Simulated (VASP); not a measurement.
Set up this calculation in VASP 6.6.1, as the native input.

```yaml
Task: single point
Functional: PBE
Potentials_or_basis: VASP PAW PBE potentials, release 64 (Li_sv, Hg)
Cutoff: 520 eV
k_mesh: 2 × 2 × 2
Occupations: fermi-dirac, width 0.1 eV
Spin: no spin polarisation
Dipole_correction: no
Further_INCAR_settings: LREAL = Auto; ALGO = Fast; EDIFF = 1e-06; NBANDS = 72
```

The structure of Li7Hg8 (a cell with a defect) lies in POSCAR:

```
Li7Hg8
1.0
    6.5326280000      0.0000000000      0.0000000000
    0.0000000000      6.5326280000      0.0000000000
    0.0000000000      0.0000000000      6.5326280000
Li Hg
7 8
Direct
   -0.0008305999      0.0009279573      0.0005011766
   -0.0009389789      0.0320593795      0.5003895829
   -0.0007863604      0.4984689163      0.0004136161
   -0.0009337743      0.4632172535      0.5004733164
    0.4990403556     -0.1141927873      0.0004479055
    0.4991658793      0.0009102003      0.5004099422
    0.4991591439      0.4984927965      0.5005373029
    0.2667800769      0.2515757824      0.2328038578
    0.2667607891      0.2515110305      0.7680816970
    0.2357865778      0.7426619119      0.2638137362
    0.2357708108      0.7427251330      0.7370802378
    0.7314178918      0.2515918555      0.2327499744
    0.7314376389      0.2515320021      0.7681364988
    0.7624193510      0.7426542580      0.2637171442
    0.7624540996      0.7427239084      0.7371583075
```

The input as run:

INCAR

```
SYSTEM = Li7Hg8
PREC     = Accurate       ! precision mode
ENCUT    = 520            ! plane-wave cutoff, eV
EDIFF    = 1E-6           ! SCF threshold, eV
ISMEAR   = -1             ! smearing method
SIGMA    = 0.1            ! smearing width, eV
LREAL    = Auto         
LASPH    = .True.         ! aspherical terms in the spheres
NELM     = 100            ! most SCF steps
ALGO     = Fast           ! electronic algorithm
ISIF     = 2              ! what is computed and relaxed
LWAVE    = .False.        ! write WAVECAR
LCHARG   = .False.        ! write CHGCAR
GGA      = PE             ! functional
NBANDS   = 72             ! bands
```

KPOINTS

```
Automatic mesh
0
Gamma
  2 2 2
  0 0 0
```

Potentials or basis: VASP PAW PBE potentials, release 64 (Li_sv, Hg).

Command:

```sh
$ cat potpaw_PBE.64/Li_sv/POTCAR potpaw_PBE.64/Hg/POTCAR > POTCAR
$ mpirun -np 1 vasp_std > vasp.out
```

It gave:

The largest force is 0.558 eV/Å. The band gap on the k mesh is none (metal or under the smearing width).

Caveat: the k mesh is coarse (spacing up to 0.48 Å⁻¹), so the values aren't converged.

Wall time 4.4 min on 1 thread of Intel(R) Xeon(R) Platinum 8488C (Sapphire Rapids) (shared host), peak memory 0.4 GiB.
